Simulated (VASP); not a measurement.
# LuSi2 (P6/mmm) in VASP: notebook

The runs below take LuSi2 through electric field gradients, with PBEsol.

Everything below comes from runs of VASP 6.6.1. Logs are shortened: lines on timing, memory, paths and dates and some standing lists are left out, and cuts for length are marked.

### 1 The cell of the first run

The structure is hexagonal, space group P6/mmm (No. 191). Conventional cell: a = 3.762 Å, b = 3.762 Å, c = 4.063 Å, α = 90.00°, β = 90.00°, γ = 120.00°. Within 3.9 Å of Lu (site symmetry 6/mmm) lie 12 Si at 2.97 Å and 6 Lu at 3.76 Å. Si (site symmetry -6m2) has 3 Si at 2.17 Å and 6 Lu at 2.97 Å within 3.0 Å.

### 2 Electric field gradients, PBEsol (16.61 Å³/atom)

File INCAR:

```
  PREC = Accurate
  ENCUT = 520
  EDIFF = 1E-8
  ISMEAR = -1
  SIGMA = 0.05
  LREAL = False
  LASPH = True
  NELM = 120
  ALGO = Normal
  ISIF = 2
  LWAVE = False
  LCHARG = False
  GGA = PS
  LEFG = True
  NBANDS = 24
  GGA_COMPAT = False
```

File KPOINTS:

```
Automatic mesh
0
Gamma
  13 13 10
```

File POSCAR:

```
LuSi2
1.0
    3.7624606208      0.0000000000      0.0000000000
   -1.8812303104      3.2583864783      0.0000000000
    0.0000000000      0.0000000000      4.0634552484
Lu Si
1 2
Direct
    0.0000000000      0.0000000000      0.0000000000
    0.3333333333      0.6666666667      0.5000000000
    0.6666666667      0.3333333333      0.5000000000
```

Potentials or basis: VASP PAW PBE potentials, release 64 (Lu, Si).

The run is started by

```
$ cat potpaw_PBE.64/Lu/POTCAR potpaw_PBE.64/Si/POTCAR > POTCAR
$ mpirun -np 1 vasp_std > vasp.out
```

OUTCAR:

```text
PREC = Accurate
   ENCUT = 520
   EDIFF = 1E-8
   ISMEAR = -1
   LREAL = False
   LASPH = True
   NELM = 120
   ISIF = 2
   GGA = PS

 ion  position               nearest neighbor table
   1  0.000  0.000  0.000-   2 2.97   3 2.97   2 2.97   3 2.97   2 2.97   2 2.97   3 2.97   3 2.97
                             3 2.97   3 2.97   2 2.97   2 2.97
   2  0.333  0.667  0.500-   3 2.17   3 2.17   3 2.17   1 2.97   1 2.97   1 2.97   1 2.97   1 2.97
                             1 2.97
   3  0.667  0.333  0.500-   2 2.17   2 2.17   2 2.17   1 2.97   1 2.97   1 2.97   1 2.97   1 2.97
                             1 2.97

  LATTYP: Found a hexagonal cell.
 ALAT       =     3.7624606208
 C/A-ratio  =     1.0799994094

  Lattice vectors:

 A1 = (   3.7624606208,   0.0000000000,   0.0000000000)
 A2 = (  -1.8812303104,   3.2583864783,   0.0000000000)
 A3 = (   0.0000000000,   0.0000000000,   4.0634552484)

Analysis of symmetry for initial positions (statically):
=====================================================================
 Subroutine PRICEL returns:
 Original cell was already a primitive cell.

 Routine SETGRP: Setting up the symmetry group for a
 hexagonal supercell.

 Subroutine GETGRP returns: Found 24 space group operations
 (whereof 24 operations were pure point group operations)
 out of a pool of 24 trial point group operations.

The static configuration has the point symmetry D_6h.

Analysis of symmetry for dynamics (positions and initial velocities):
=====================================================================
 Subroutine PRICEL returns:
 Original cell was already a primitive cell.

 Routine SETGRP: Setting up the symmetry group for a
 hexagonal supercell.

 Subroutine GETGRP returns: Found 24 space group operations
 (whereof 24 operations were pure point group operations)
 out of a pool of 24 trial point group operations.

The dynamic configuration has the point symmetry D_6h.

 Subroutine INISYM returns: Found 24 space group operations
 (whereof 24 operations are pure point group operations),
 and found     1 'primitive' translations

----------------------------------------------------------------------------------------

                                     Primitive cell

  volume of cell :      49.8161

  direct lattice vectors                    reciprocal lattice vectors
     3.762460621  0.000000000  0.000000000     0.265783513  0.153450183  0.000000000
    -1.881230310  3.258386478  0.000000000     0.000000000  0.306900365  0.000000000
     0.000000000  0.000000000  4.063455248     0.000000000  0.000000000  0.246095980

  length of vectors
     3.762460621  3.762460621  4.063455248     0.306900365  0.306900365  0.246095980

  position of ions in fractional coordinates (direct lattice)
     0.000000000  0.000000000  0.000000000
     0.333333333  0.666666667  0.500000000
     0.666666667  0.333333333  0.500000000

  ion indices of the primitive-cell ions
   primitive index   ion index
                 1           1
                 2           2
                 3           3

----------------------------------------------------------------------------------------

 KPOINTS: Automatic mesh

Automatic generation of k-mesh.
 Grid dimensions read from file:
 generate k-points for:   13   13   10

 Generating k-lattice:

  Cartesian coordinates                     Fractional coordinates (reciprocal lattice)
     0.020444886  0.011803860  0.000000000     0.076923077  0.000000000  0.000000000
     0.000000000  0.023607720  0.000000000     0.000000000  0.076923077  0.000000000
     0.000000000  0.000000000  0.024609598     0.000000000  0.000000000  0.100000000

  Length of vectors
     0.023607720  0.023607720  0.024609598

  Shift w.r.t. Gamma in fractional coordinates (k-lattice)
     0.000000000  0.000000000  0.000000000

 Subroutine IBZKPT returns following result:
 ===========================================

 Found    126 irreducible k-points:

 Following reciprocal coordinates:
            Coordinates               Weight
  0.000000  0.000000  0.000000      1.000000
  0.076923  0.000000  0.000000      6.000000
  0.153846  0.000000  0.000000      6.000000
  0.230769  0.000000  0.000000      6.000000
  0.307692  0.000000  0.000000      6.000000
  0.384615  0.000000  0.000000      6.000000
[... 16 lines left out ...]
  0.076923  0.000000  0.100000     12.000000
  0.153846  0.000000  0.100000     12.000000
 [... further k-points ...]
   k-points           NKPTS =    126   k-points in BZ     NKDIM =    126   number of bands    NBANDS=     24
   number of dos      NEDOS =    301   number of ions     NIONS =      3
   total plane-waves  NPLWV =  23520
   dimension x,y,z NGX =    28 NGY =   28 NGZ =   30
   dimension x,y,z NGXF=    56 NGYF=   56 NGZF=   60
   ions per type =               1   2
   NGX,Y,Z   is equivalent  to a cutoff of  12.37, 12.37, 12.27 a.u.
   NGXF,Y,Z  is equivalent  to a cutoff of  24.74, 24.74, 24.55 a.u.
 SYSTEM =  unknown system
   PREC   = accura    normal or accurate (medium, high low for compatibility)
   ISTART =      0    job   : 0-new  1-cont  2-samecut
   ICHARG =      2    charge: 1-file 2-atom 10-const
   ISPIN  =      1    spin polarized calculation?
   LNONCOLLINEAR =      F non collinear calculations
   LSORBIT =      F    spin-orbit coupling
   LASPH  =      T    aspherical Exc in radial PAW
   ENCUT  =  520.0 eV  38.22 Ry    6.18 a.u.   7.00  7.00  7.56*2*pi/ulx,y,z
   NELM   =    120;   NELMIN=  2; NELMDL= -5     # of ELM steps
   EDIFF  = 0.1E-07   stopping-criterion for ELM
   LREAL  =      F    real-space projection
   EDIFFG = 0.1E-06   stopping-criterion for IOM
   NSW    =      0    number of steps for IOM
   IBRION =     -1    ionic relax: 0-MD 1-quasi-New 2-CG
   NFREE  =      0    steps in history (QN), initial steepest desc. (CG)
   ISIF   =      2    stress and relaxation
   ISYM   =      2    0-nonsym 1-usesym 2-fastsym
   POTIM  = 0.5000    time-step for ionic-motion
   TEBEG  =    0.0;   TEEND  =   0.0 temperature during run
   PSTRESS=    0.0 pullay stress
   NELECT =      33.0000    total number of electrons
   NUPDOWN=      -1.0000    fix difference up-down
   EMIN   =  10.00;   EMAX   =-10.00  energy-range for DOS
   EFERMI =   0.00;   METHOD = LEGACY
   ISMEAR =    -1;   SIGMA  =   0.05  broadening in eV -4-tet -1-fermi 0-gaus
   EFERMI_NEDOS =   21; number of points for ismear=-14 and -15
   IALGO  =     38    algorithm
   IMIX   =      4    mixing-type and parameters
     AMIX     =   0.40;   BMIX     =  1.00
     AMIX_MAG =   1.60;   BMIX_MAG =  1.00
  volume/ion in A,a.u.               =      16.61       112.06
  Fermi-wavevector in a.u.,A,eV,Ry     =   1.427106  2.696839 27.710041  2.036631
  Thomas-Fermi vector in A             =   2.547311
   LORBIT       =      0    0 simple, 1 ext, 2 COOP (PROOUT), +10 PAW based schemes
   GGA     = PS    functional components
   LHFCALC =     F    Hartree Fock is set to
   AEXX    =    0.0000 exact exchange contribution
   IVDW    =     0    specifies the selected vdW correction
   LEPSILON=     F    determine dielectric tensor
   LRPA    =     F    only Hartree local field effects (RPA)
 non-spin polarized calculation
  energy-cutoff  :      520.00
  volume of cell :       49.82
 maximum number of plane-waves:      1359
 NGX is ok and might be reduce to    28
   NGX = 13   NGY = 13   NGZ = 15

 number of electron      33.0000010 magnetization

 Free energy of the ion-electron system (eV)
  ---------------------------------------------------
  ext. energy  EPLUGINS =         0.00000000
  ---------------------------------------------------
  free energy    TOTEN  =       -17.45364130 eV

  energy without entropy =      -17.43838709  energy(sigma->0) =      -17.44601419

 E-fermi :   7.6522     XC(G=0): -11.6707

 val. band max:        7.6454649948   @ k =   0.3846   0.0769   0.5000
 cond. band min:       7.6545156456   @ k =   0.4615   0.0769   0.5000
 fundamental gap:      0.0090506508
 Fermi energy:         7.6521847832

 k-point     1 :       0.0000    0.0000    0.0000
  band No.  band energies     occupation
      1     -48.7000      2.00000
      2     -19.4434      2.00000
      3     -19.3266      2.00000
      4     -19.3266      2.00000
      5      -5.8963      2.00000
      6       2.3714      2.00000
[... 16 lines left out ...]
     23      11.3567      0.00000
     24      11.5075      0.00000
[... 598 lines left out ...]
      2     -19.4452      2.00000
      3     -19.3694      2.00000
      4     -19.3360      2.00000
      5      -5.4755      2.00000
      6       2.2697      2.00000
[... 16 lines left out ...]
     23      11.6339      0.00000
     24      12.8037      0.00000

 [... further k-points ...]
[... 5 lines left out ...]
  --------------------------------------------------------------------------------------
  -------------------------------------------------------------------------------------
  Total        6.4199846      6.4199846     -1.6010537      0.0000000     -0.0000000      0.0000000
  in kB      206.4783526    206.4783526    -51.4927931      0.0000000     -0.0000000      0.0000000
  external PRESSURE =     120.4879707 kB  Pullay stress =       0.0000000 kB

 VOLUME and BASIS-vectors are now :
 -----------------------------------------------------------------------------
  energy-cutoff  :      520.00
  volume of cell :       49.82
      direct lattice vectors                 reciprocal lattice vectors
     3.762460621  0.000000000  0.000000000     0.265783513  0.153450183  0.000000000
    -1.881230310  3.258386478  0.000000000     0.000000000  0.306900365  0.000000000
     0.000000000  0.000000000  4.063455248     0.000000000  0.000000000  0.246095980

 POSITION                                       TOTAL-FORCE (eV/Angst)
 -----------------------------------------------------------------------------------
      0.00000      0.00000      0.00000         0.000000      0.000000      0.000000
     -0.00000      2.17226      2.03173         0.000000     -0.000000      0.000000
      1.88123      1.08613      2.03173        -0.000000      0.000000      0.000000
 -----------------------------------------------------------------------------------
    total drift:                               -0.000000      0.000000      0.000000

  FREE ENERGIE OF THE ION-ELECTRON SYSTEM (eV)
  ---------------------------------------------------
  free  energy   TOTEN  =       -17.4536412994 eV

  energy  without entropy=      -17.4383870858  energy(sigma->0) =      -17.44601419

 Electric field gradients (V/A^2)
---------------------------------------------------------------------
 ion       V_xx      V_yy      V_zz      V_xy      V_xz      V_yz
---------------------------------------------------------------------
   1       5.771     5.775   -11.546     0.003     0.000     0.000
   2      -2.879    -2.879     5.757     0.000     0.000     0.000
   3      -2.879    -2.879     5.757     0.000    -0.000     0.000
---------------------------------------------------------------------

 Electric field gradients after diagonalization (V/A^2)
 (convention: |V_zz| > |V_xx| > |V_yy|)
----------------------------------------------------------------------
 ion       V_xx      V_yy      V_zz     asymmetry (V_yy - V_xx)/ V_zz
----------------------------------------------------------------------
   1       5.777     5.769   -11.546       0.001
   2      -2.879    -2.879     5.757       0.000
   3      -2.879    -2.879     5.757       0.000
----------------------------------------------------------------------

           NMR quadrupolar parameters

 Cq : quadrupolar parameter    Cq=e*Q*V_zz/h
 eta: asymmetry parameters     (V_yy - V_xx)/ V_zz
 Q  : nuclear electric quadrupole moment in mb (millibarn)
----------------------------------------------------------------------
 ion       Cq(MHz)       eta       Q (mb)
----------------------------------------------------------------------
   1      -0.028       0.001       1.000
   2       0.014       0.000       1.000
   3       0.014       0.000       1.000
----------------------------------------------------------------------
```

It took 3.3 min on 1 thread of Oxide Virtual Turin-like, shared host; peak memory 0.25 GiB.

What came out:

```yaml
Free_energy: -17.4536 eV
Pressure: 12.0 GPa
Band_gap_on_the_k_mesh: zero (an odd number of electrons rules out a gap without spin polarisation)
Largest_electric_field_gradient_by_atom: Lu -11.5; Si +5.8 V/Å²
```

Electric field gradients, principal values (V/Å²):
```
atom   least  middle  greatest (by size)
1 Lu   5.769   5.777             -11.546
2 Si  -2.879  -2.879               5.757
3 Si  -2.879  -2.879               5.757
```

Caveat: the stress differs along the axes, from -5 to 21 GPa; without QUAD_EFG the Cq values of the log hold for a quadrupole moment of 1 mb, not for the nuclei; the PAW data sets were made with another functional, which shifts forces and pressure a little; spin-orbit coupling is left out, which moves the levels of the heavy elements; an odd number of electrons without spin polarisation forces a metal; a magnetic or distorted state may lie lower.

(Continued in part 2 of 2.)
